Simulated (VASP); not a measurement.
# TePb: band edges, masses and strain, part 6 of 7

Aim: the gap of TePb, the masses at its band edges and their response to strain. The start is a cell from a database of measured crystal structures.

VASP 6.6.1, plane waves and PAW; the level of theory is named at each step.

So far, least gap on mesh and path (eV): step 3 (bands on a dense mesh) 0.669; step 7 (k-mesh 8×8×8, points per path segment 16) 0.669; step 9 (k-mesh 8×8×8, points per path segment 16, strain hydrostatic …) 0.636.

## Step 13: Bands of the strained cell, strain along x -0.5 %

Level of this step: PBEsol; plane waves and PAW (Te, Pb_d) (VASP).

The input, INCAR:

```
SYSTEM = TePb
PREC = Accurate
ENCUT = 400
EDIFF = 1E-06
NELM = 100
ISMEAR = 0
SIGMA = 0.02
LREAL = .FALSE.
ALGO = Normal
GGA = PS
NBANDS = 22
LORBIT = 11
LWAVE = .FALSE.
LCHARG = .FALSE.
KPAR = 4
ISIF = 2
```

The input, POSCAR:

```
TePb
1.0
    0.0000000000      3.2310000000      3.2310000000
    3.2148450000      0.0000000000      3.2310000000
    3.2148450000      3.2310000000      0.0000000000
Te Pb
1 1
Direct
    0.5000000000      0.5000000000      0.5000000000
    0.0000000000      0.0000000000      0.0000000000
```

The input, KPOINTS:

```
Automatic mesh
0
Gamma
8 8 8
0 0 0
```

The input, KPOINTS_OPT:

```
Line mode
16
Line-mode
Reciprocal
  0.00000000   0.00000000   0.00000000 GAMMA
  0.50000000   0.00000000   0.50000000 X

  0.50000000   0.00000000   0.50000000 X
  0.75251888   0.25251888   0.50000000 Y

  0.75251888   0.25251888   0.50000000 Y
  0.75251888   0.37625944   0.37625944 S

  0.75251888   0.37625944   0.37625944 S
  0.00000000   0.00000000   0.00000000 GAMMA

  0.00000000   0.00000000   0.00000000 GAMMA
  0.00000000  -0.50000000  -0.50000000 Z

  0.00000000  -0.50000000  -0.50000000 Z
  0.24748112  -0.37625944  -0.37625944 S1

  0.24748112  -0.37625944  -0.37625944 S1
  0.50000000   0.00000000   0.00000000 N

  0.50000000   0.00000000   0.00000000 N
  0.50000000  -0.25000000   0.25000000 P

  0.50000000  -0.25000000   0.25000000 P
  0.24748112  -0.50000000  -0.25251888 Y1

  0.24748112  -0.50000000  -0.25251888 Y1
  0.00000000  -0.50000000  -0.50000000 Z

  0.50000000   0.00000000   0.50000000 X
  0.50000000  -0.25000000   0.25000000 P
```

Potentials, in the order of the species: Te and Pb_d (PBE family, release 64).

The run is started by

```console
$ mpirun -np 4 vasp_std
```

The log of the run:

```text
[... set-up lines as in an earlier step ...]
 entering main loop
       N       E                     dE             d eps       ncg     rms          rms(c)
DAV:   1     0.152046478508E+03    0.15205E+03   -0.75337E+03  2610   0.722E+02
DAV:   2     0.270844234847E+01   -0.14934E+03   -0.14191E+03  2808   0.234E+02
DAV:   3    -0.805881887502E+01   -0.10767E+02   -0.10702E+02  3276   0.689E+01
DAV:   4    -0.836195177391E+01   -0.30313E+00   -0.30300E+00  3100   0.122E+01
[...]
DAV:  10    -0.825846316358E+01   -0.61346E-05   -0.92391E-05  3208   0.633E-02    0.192E-02
DAV:  11    -0.825846304415E+01    0.11943E-06   -0.33680E-05  3686   0.420E-02    0.152E-02
DAV:  12    -0.825846261883E+01    0.42532E-06   -0.32362E-06  3082   0.809E-03
   1 F= -.82584626E+01 E0= -.82584626E+01  d E =-.994456E-33
 Start KPOINTS_OPT (optional k-point list driver)
k-point batch [1-59\176]
       N       E                     dE             ncg
DAV:   1     0.289569987604E+04   -0.24727E+05     2620
DAV:   2    -0.568591579321E+04   -0.85816E+04     2740
DAV:   3    -0.630595189115E+04   -0.62004E+03     3382
DAV:   4    -0.632259668863E+04   -0.16645E+02     3152
DAV:   5    -0.632339307688E+04   -0.79639E+00     3752
DAV:   6    -0.632341605659E+04   -0.22980E-01     3490
DAV:   7    -0.632341639088E+04   -0.33430E-03     3780
DAV:   8    -0.632341639346E+04   -0.25770E-05     2596
DAV:   9    -0.632341639385E+04   -0.38743E-06     2286
[...]
k-point batch [119-176\176]
       N       E                     dE             ncg
DAV:   1     0.314662727941E+04   -0.30036E+05     2582
DAV:   2    -0.528052667750E+04   -0.84272E+04     2662
DAV:   3    -0.588716155582E+04   -0.60663E+03     3444
DAV:   4    -0.590333008366E+04   -0.16169E+02     3210
DAV:   5    -0.590403548861E+04   -0.70540E+00     3712
DAV:   6    -0.590405184896E+04   -0.16360E-01     3390
DAV:   7    -0.590405204684E+04   -0.19788E-03     3808
DAV:   8    -0.590405204842E+04   -0.15811E-05     2602
DAV:   9    -0.590405204871E+04   -0.29284E-06     2194
```

Run time: 19 s. Hardware: 4 MPI ranks of Intel Xeon 6975P-C (Granite Rapids), shared host; peak memory 0.9 GiB; 75 s of CPU time.

Parts of OUTCAR (step 13):

```text
  Total        0.0865245     -0.1661541     -0.1661541      0.0000000      0.0000000      0.0000000
  in kB        2.0653125     -3.9660444     -3.9660444      0.0000000      0.0000000      0.0000000
  external PRESSURE =      -1.9555921 kB  Pullay stress =       0.0000000 kB

 POSITION                                       TOTAL-FORCE (eV/Angst)
 -----------------------------------------------------------------------------------
      3.21484      3.23100      3.23100         0.000000      0.000000      0.000000
      0.00000      0.00000      0.00000        -0.000000     -0.000000     -0.000000
 -----------------------------------------------------------------------------------
    total drift:                               -0.000000      0.000000      0.000000

  FREE ENERGIE OF THE ION-ELECTRON SYSTEM (eV)
  ---------------------------------------------------
  free  energy   TOTEN  =        -8.2584626188 eV

  energy  without entropy=       -8.2584626188  energy(sigma->0) =       -8.25846262

[... 1 part as in an earlier step ...]

[... 2 further parts left out ...]
[key lines of the parts left out:]
E-fermi :   5.6889
```

Electronic bands along the path, in eV, zero at the valence-band top; v1 is the highest filled band, c1 the lowest empty one:

| point | v4 | v3 | v2 | v1 | c1 | c2 | c3 | c4 |
| --- | --- | --- | --- | --- | --- | --- | --- | --- |
| Γ | -5.60 | -1.39 | -1.34 | -1.34 | 4.02 | 4.02 | 4.14 | 5.74 |
| 0.47 of the way | -6.77 | -2.13 | -2.08 | -1.15 | 2.29 | 4.07 | 4.38 | 4.49 |
| X | -7.30 | -4.56 | -2.86 | -2.80 | 3.19 | 5.42 | 5.55 | 6.69 |
| 0.47 of the way | -7.64 | -4.39 | -3.16 | -1.95 | 3.77 | 3.77 | 5.82 | 6.30 |
| Y | -8.01 | -3.86 | -3.83 | -0.36 | 1.63 | 5.13 | 5.22 | 6.77 |
| 0.47 of the way | -8.00 | -4.10 | -3.30 | -1.02 | 2.33 | 4.52 | 5.76 | 5.85 |
| S | -7.99 | -4.19 | -2.35 | -2.14 | 3.56 | 3.80 | 5.02 | 5.99 |
| 0.53 of the way | -7.18 | -2.40 | -0.76 | -0.17 | 1.34 | 1.68 | 4.21 | 5.95 |
| Γ | -5.60 | -1.39 | -1.34 | -1.34 | 4.02 | 4.02 | 4.14 | 5.74 |
| 0.47 of the way | -6.80 | -2.10 | -2.10 | -1.09 | 2.29 | 4.06 | 4.38 | 4.38 |
| Z | -7.34 | -4.57 | -2.84 | -2.84 | 3.18 | 5.47 | 5.47 | 6.76 |
| 0.47 of the way | -7.53 | -4.49 | -2.73 | -2.67 | 3.45 | 4.98 | 5.08 | 6.57 |
| S1 | -7.99 | -4.19 | -2.35 | -2.14 | 3.56 | 3.80 | 5.02 | 5.99 |
| 0.53 of the way | -8.45 | -2.65 | -1.54 | -1.17 | 1.98 | 2.19 | 3.68 | 6.78 |
| N | -8.63 | -0.90 | -0.88 | 0.00 | 0.66 | 1.22 | 1.24 | 8.29 |
| 0.47 of the way | -8.40 | -2.68 | -2.45 | -0.44 | 1.27 | 3.31 | 3.79 | 6.87 |
| P | -8.03 | -3.83 | -3.83 | -0.33 | 1.65 | 5.17 | 5.17 | 6.82 |
| 0.47 of the way | -8.00 | -4.17 | -2.38 | -2.03 | 3.50 | 3.81 | 5.09 | 5.90 |
| Y1 | -8.01 | -3.86 | -3.83 | -0.36 | 1.63 | 5.13 | 5.22 | 6.77 |
| 0.47 of the way | -7.73 | -4.36 | -3.21 | -1.79 | 3.51 | 3.88 | 5.81 | 6.28 |
| Z | -7.34 | -4.57 | -2.84 | -2.84 | 3.18 | 5.47 | 5.47 | 6.76 |
| jump to X | -7.30 | -4.56 | -2.86 | -2.80 | 3.19 | 5.42 | 5.55 | 6.69 |
| 0.47 of the way | -7.65 | -4.39 | -3.11 | -1.99 | 3.76 | 3.89 | 5.70 | 6.31 |
| P | -8.03 | -3.83 | -3.83 | -0.33 | 1.65 | 5.17 | 5.17 | 6.82 |

Of the projections kept (Te, Pb), the largest for each band there; the rest of the weight can lie on other orbitals:

| point | v4 | v3 | v2 | v1 | c1 | c2 | c3 | c4 |
| --- | --- | --- | --- | --- | --- | --- | --- | --- |
| Γ | Pb 0.63 | Te 0.79 | Te 0.80 | Te 0.80 | Pb 0.77 | Pb 0.77 | Pb 0.77 | Te 0.61 |
| X | Pb 0.85 | Te 0.63 | Te 0.69 | Te 0.70 | Te 0.53 | Pb 0.58 | Pb 0.58 | Te 0.62 |
| Y | Pb 0.96 | Te 0.65 | Te 0.65 | Te 0.82 | Pb 0.84 | Te 0.77 | Te 0.78 | Pb 0.72 |
| S | Pb 0.94 | Te 0.64 | Te 0.72 | Te 0.60 | Te 0.57 | Pb 0.60 | Pb 0.74 | Te 0.67 |
| Γ | Pb 0.63 | Te 0.79 | Te 0.80 | Te 0.80 | Pb 0.77 | Pb 0.77 | Pb 0.77 | Te 0.61 |
| Z | Pb 0.86 | Te 0.63 | Te 0.70 | Te 0.70 | Te 0.53 | Pb 0.58 | Pb 0.58 | Te 0.63 |

Between step 7 and this run (strain along x -0.5 %) the value for the least gap on mesh and path moves from 0.669 eV to 0.657 eV.

## Step 14: Strained cell, atoms relaxed, strain along x 0.5 %

INCAR: that of step 13 with these lines changed.

```diff
@@ -10,3 +10,3 @@
 GGA = PS
-NBANDS = 22
+NBANDS = 16
 LORBIT = 11
@@ -15,2 +15,5 @@
 KPAR = 4
+IBRION = 2
+NSW = 30
 ISIF = 2
+EDIFFG = -0.003
```

The input, POSCAR:

```
TePb
1.0
    0.0000000000      3.2310000000      3.2310000000
    3.2471550000      0.0000000000      3.2310000000
    3.2471550000      3.2310000000      0.0000000000
Te Pb
1 1
Direct
    0.5000000000      0.5000000000      0.5000000000
    0.0000000000      0.0000000000      0.0000000000
```

KPOINTS is that of step 13.

The run is started by

```console
$ mpirun -np 4 vasp_std
```

The log of the run:

```text
[... set-up lines as in an earlier step ...]
 entering main loop
       N       E                     dE             d eps       ncg     rms          rms(c)
DAV:   1     0.138476313122E+03    0.13848E+03   -0.79233E+03  1896   0.980E+02
DAV:   2     0.273278048270E+00   -0.13820E+03   -0.13508E+03  2128   0.280E+02
DAV:   3    -0.817903263354E+01   -0.84523E+01   -0.84354E+01  2392   0.757E+01
DAV:   4    -0.837292110068E+01   -0.19389E+00   -0.19386E+00  2480   0.142E+01
[...]
DAV:  10    -0.825695118022E+01   -0.34517E-05   -0.92064E-05  2344   0.823E-02    0.213E-02
DAV:  11    -0.825695367291E+01   -0.24927E-05   -0.13832E-05  2600   0.246E-02    0.931E-03
DAV:  12    -0.825695369611E+01   -0.23198E-07   -0.59857E-07  1608   0.910E-03
   1 F= -.82569537E+01 E0= -.82569537E+01  d E =-.825695E+01
[...]
reached required accuracy - stopping structural energy minimisation
```

It took 5.8 s on 4 MPI ranks; peak memory 0.75 GiB.

Parts of OUTCAR (step 14):

```text
  Total       -0.4234656     -0.1855419     -0.1855419     -0.0000000      0.0000000     -0.0000000
  in kB      -10.0074127     -4.3847585     -4.3847585     -0.0000000      0.0000000     -0.0000000
  external PRESSURE =      -6.2589766 kB  Pullay stress =       0.0000000 kB

 POSITION                                       TOTAL-FORCE (eV/Angst)
 -----------------------------------------------------------------------------------
      3.24715      3.23100      3.23100         0.000000     -0.000000     -0.000000
      0.00000      0.00000      0.00000        -0.000000      0.000000      0.000000
 -----------------------------------------------------------------------------------
    total drift:                               -0.000000      0.000000      0.000000

  FREE ENERGIE OF THE ION-ELECTRON SYSTEM (eV)
  ---------------------------------------------------
  free  energy   TOTEN  =        -8.2569536961 eV

  energy  without entropy=       -8.2569536961  energy(sigma->0) =       -8.25695370

[... 2 parts as in an earlier step ...]

[... 2 further parts left out ...]
[key lines of the parts left out:]
E-fermi :   5.5606
```

The forces vanish from the start, and no atom moves.

## Step 15: Bands of the strained cell, strain along x 0.5 %

INCAR: that of step 14 with these lines changed.

```diff
@@ -10,3 +10,3 @@
 GGA = PS
-NBANDS = 16
+NBANDS = 22
 LORBIT = 11
@@ -15,5 +15,2 @@
 KPAR = 4
-IBRION = 2
-NSW = 30
 ISIF = 2
-EDIFFG = -0.003
```

POSCAR is that of step 14.

KPOINTS is that of step 14.

The input, KPOINTS_OPT:

```
Line mode
16
Line-mode
Reciprocal
  0.00000000   0.00000000   0.00000000 GAMMA
 -0.50000000  -0.50000000   0.00000000 X

 -0.50000000  -0.50000000   0.00000000 X
 -0.74751863  -0.50000000  -0.24751863 Y

 -0.74751863  -0.50000000  -0.24751863 Y
 -0.74751863  -0.37375931  -0.37375931 S

 -0.74751863  -0.37375931  -0.37375931 S
  0.00000000   0.00000000   0.00000000 GAMMA

  0.00000000   0.00000000   0.00000000 GAMMA
  0.00000000   0.50000000   0.50000000 Z

  0.00000000   0.50000000   0.50000000 Z
 -0.25248137   0.37375931   0.37375931 S1

 -0.25248137   0.37375931   0.37375931 S1
 -0.50000000   0.00000000   0.00000000 N

 -0.50000000   0.00000000   0.00000000 N
 -0.50000000  -0.25000000   0.25000000 P

 -0.50000000  -0.25000000   0.25000000 P
 -0.25248137   0.24751863   0.50000000 Y1

 -0.25248137   0.24751863   0.50000000 Y1
  0.00000000   0.50000000   0.50000000 Z

 -0.50000000  -0.50000000   0.00000000 X
 -0.50000000  -0.25000000   0.25000000 P
```

The run is started by

```console
$ mpirun -np 4 vasp_std
```

The log of the run:

```text
[... set-up lines as in an earlier step ...]
 entering main loop
       N       E                     dE             d eps       ncg     rms          rms(c)
DAV:   1     0.150210519248E+03    0.15021E+03   -0.74381E+03  2612   0.719E+02
DAV:   2     0.266320365147E+01   -0.14755E+03   -0.13989E+03  2760   0.232E+02
DAV:   3    -0.806611296497E+01   -0.10729E+02   -0.10666E+02  3226   0.691E+01
DAV:   4    -0.836529941703E+01   -0.29919E+00   -0.29905E+00  3108   0.120E+01
[...]
DAV:  10    -0.825695448705E+01   -0.55636E-05   -0.94784E-05  3198   0.635E-02    0.200E-02
DAV:  11    -0.825695431154E+01    0.17551E-06   -0.33798E-05  3674   0.408E-02    0.152E-02
DAV:  12    -0.825695400777E+01    0.30378E-06   -0.30777E-06  2990   0.735E-03
   1 F= -.82569540E+01 E0= -.82569540E+01  d E =-.224970E-31
 Start KPOINTS_OPT (optional k-point list driver)
k-point batch [1-59\176]
       N       E                     dE             ncg
DAV:   1     0.306280156214E+04   -0.23495E+05     2596
DAV:   2    -0.577264722329E+04   -0.88354E+04     2792
DAV:   3    -0.641643079295E+04   -0.64378E+03     3304
DAV:   4    -0.643391679907E+04   -0.17486E+02     3248
DAV:   5    -0.643474985143E+04   -0.83305E+00     3620
DAV:   6    -0.643477805753E+04   -0.28206E-01     3570
DAV:   7    -0.643477836847E+04   -0.31094E-03     3672
DAV:   8    -0.643477837205E+04   -0.35863E-05     2708
DAV:   9    -0.643477837238E+04   -0.32719E-06     2190
[...]
k-point batch [119-176\176]
       N       E                     dE             ncg
DAV:   1     0.301612471292E+04   -0.30045E+05     2568
DAV:   2    -0.532492258521E+04   -0.83410E+04     2672
DAV:   3    -0.591621881192E+04   -0.59130E+03     3394
DAV:   4    -0.593209734071E+04   -0.15879E+02     3124
DAV:   5    -0.593288915308E+04   -0.79181E+00     3610
DAV:   6    -0.593291519809E+04   -0.26045E-01     3470
DAV:   7    -0.593291543291E+04   -0.23482E-03     3704
DAV:   8    -0.593291543545E+04   -0.25369E-05     2628
DAV:   9    -0.593291543584E+04   -0.39336E-06     2230
```

Run time: 19 s. Hardware: 4 MPI ranks; peak memory 0.9 GiB; 74 s of CPU time.

Parts of OUTCAR (step 15):

```text
  Total       -0.4245832     -0.1866452     -0.1866452      0.0000000      0.0000000      0.0000000
  in kB      -10.0338228     -4.4108319     -4.4108319      0.0000000      0.0000000      0.0000000
  external PRESSURE =      -6.2851622 kB  Pullay stress =       0.0000000 kB

 POSITION                                       TOTAL-FORCE (eV/Angst)
 -----------------------------------------------------------------------------------
      3.24715      3.23100      3.23100        -0.000000      0.000000     -0.000000
      0.00000      0.00000      0.00000         0.000000     -0.000000      0.000000
 -----------------------------------------------------------------------------------
    total drift:                               -0.000000      0.000000      0.000000

  FREE ENERGIE OF THE ION-ELECTRON SYSTEM (eV)
  ---------------------------------------------------
  free  energy   TOTEN  =        -8.2569540078 eV

  energy  without entropy=       -8.2569540078  energy(sigma->0) =       -8.25695401

[... 2 parts as in an earlier step ...]

[... 1 further part left out ...]
[key lines of the parts left out:]
E-fermi :   5.5535
```

Electronic bands along the path, in eV, zero at the valence-band top; v1 is the highest filled band, c1 the lowest empty one:

| point | v4 | v3 | v2 | v1 | c1 | c2 | c3 | c4 |
| --- | --- | --- | --- | --- | --- | --- | --- | --- |
| Γ | -5.63 | -1.33 | -1.33 | -1.28 | 3.98 | 4.09 | 4.09 | 5.75 |
| 0.47 of the way | -6.78 | -2.07 | -2.02 | -1.08 | 2.28 | 4.11 | 4.33 | 4.45 |
| X | -7.31 | -4.48 | -2.80 | -2.75 | 3.23 | 5.38 | 5.50 | 6.68 |
| 0.53 of the way | -7.70 | -4.27 | -3.13 | -1.76 | 3.54 | 3.92 | 5.73 | 6.22 |
| Y | -7.98 | -3.78 | -3.74 | -0.32 | 1.66 | 5.13 | 5.22 | 6.74 |
| 0.53 of the way | -7.97 | -4.00 | -3.12 | -1.04 | 2.42 | 4.50 | 5.68 | 5.75 |
| S | -7.96 | -4.08 | -2.25 | -2.04 | 3.53 | 3.75 | 5.12 | 5.84 |
| 0.53 of the way | -7.18 | -2.28 | -0.73 | -0.14 | 1.40 | 1.74 | 4.09 | 5.93 |
| Γ | -5.63 | -1.33 | -1.33 | -1.28 | 3.98 | 4.09 | 4.09 | 5.75 |
| 0.53 of the way | -6.91 | -2.20 | -2.20 | -1.73 | 2.88 | 3.91 | 4.59 | 4.59 |
| Z | -7.27 | -4.47 | -2.77 | -2.77 | 3.25 | 5.46 | 5.46 | 6.61 |
| 0.47 of the way | -7.48 | -4.39 | -2.65 | -2.58 | 3.53 | 4.96 | 5.07 | 6.42 |
| S1 | -7.96 | -4.08 | -2.25 | -2.04 | 3.53 | 3.75 | 5.12 | 5.84 |
| 0.47 of the way | -8.35 | -2.87 | -1.58 | -1.24 | 2.21 | 2.40 | 3.98 | 6.61 |
| N | -8.58 | -0.86 | -0.85 | 0.00 | 0.68 | 1.25 | 1.27 | 8.28 |
| 0.47 of the way | -8.34 | -2.63 | -2.40 | -0.47 | 1.25 | 3.36 | 3.84 | 6.83 |
| P | -7.97 | -3.78 | -3.78 | -0.36 | 1.63 | 5.18 | 5.18 | 6.81 |
| 0.47 of the way | -7.96 | -4.11 | -2.38 | -1.99 | 3.42 | 3.90 | 5.08 | 5.93 |
| Y1 | -7.98 | -3.78 | -3.74 | -0.32 | 1.66 | 5.13 | 5.22 | 6.74 |
| 0.53 of the way | -7.61 | -4.30 | -3.07 | -1.91 | 3.80 | 3.81 | 5.73 | 6.24 |
| Z | -7.27 | -4.47 | -2.77 | -2.77 | 3.25 | 5.46 | 5.46 | 6.61 |
| jump to X | -7.31 | -4.48 | -2.80 | -2.75 | 3.23 | 5.38 | 5.50 | 6.68 |
| 0.53 of the way | -7.69 | -4.27 | -3.17 | -1.71 | 3.43 | 3.93 | 5.84 | 6.21 |
| P | -7.97 | -3.78 | -3.78 | -0.36 | 1.63 | 5.18 | 5.18 | 6.81 |

Of the projections kept (Te, Pb), the largest for each band there; the rest of the weight can lie on other orbitals:

| point | v4 | v3 | v2 | v1 | c1 | c2 | c3 | c4 |
| --- | --- | --- | --- | --- | --- | --- | --- | --- |
| Γ | Pb 0.63 | Te 0.79 | Te 0.79 | Te 0.80 | Pb 0.78 | Pb 0.77 | Pb 0.77 | Te 0.61 |
| X | Pb 0.86 | Te 0.63 | Te 0.69 | Te 0.70 | Te 0.53 | Pb 0.58 | Pb 0.58 | Te 0.62 |
| Y | Pb 0.96 | Te 0.65 | Te 0.65 | Te 0.82 | Pb 0.84 | Te 0.76 | Te 0.76 | Pb 0.73 |
| S | Pb 0.93 | Te 0.64 | Te 0.72 | Te 0.60 | Te 0.56 | Pb 0.60 | Pb 0.73 | Te 0.66 |
| Γ | Pb 0.63 | Te 0.79 | Te 0.79 | Te 0.80 | Pb 0.78 | Pb 0.77 | Pb 0.77 | Te 0.61 |
| Z | Pb 0.85 | Te 0.64 | Te 0.70 | Te 0.70 | Te 0.53 | Pb 0.58 | Pb 0.58 | Te 0.62 |

For the least gap on mesh and path, step 7 gave 0.669 eV; this run, with strain along x 0.5 %, gives 0.678 eV.

## Step 16: Deformation of the gap

This step: gap under strain, PBEsol; plane waves and PAW (VASP 6.6.1).

The slopes are differences of the gaps above.

This step runs nothing: it gathers the runs above.

Linear strain along the axis, or along all three; slopes differ where strain splits an edge or moves it to another point. Gap under strain:

| strain | gap at -0.5 % (eV) | gap unstrained (eV) | gap at +0.5 % (eV) | slope under compression (eV per unit strain) | slope under tension (eV per unit strain) |
| --- | --- | --- | --- | --- | --- |
| hydrostatic | 0.6359 | 0.6686 | 0.6996 | 6.54 | 6.2 |
| along x | 0.6565 | 0.6686 | 0.6779 | 2.42 | 1.86 |

(Continued in part 7 of 7.)

[Lines on the potential files, build, host, timing and source positions are cut from VASP's logs without a mark.]

[Logs are printed without paths, hosts, clocks, repeated set-up lines and the standing remarks that a program may print on its own settings, such as how far it seeks lower states.]

[Hosts, paths, dates, database ids (printed as entryN), source tags and the programs' standing remarks are cut or masked in the printed files.]

[In band tables of VASP the shares of atoms and orbitals are scaled to a sum of 1 inside the atoms' spheres.]
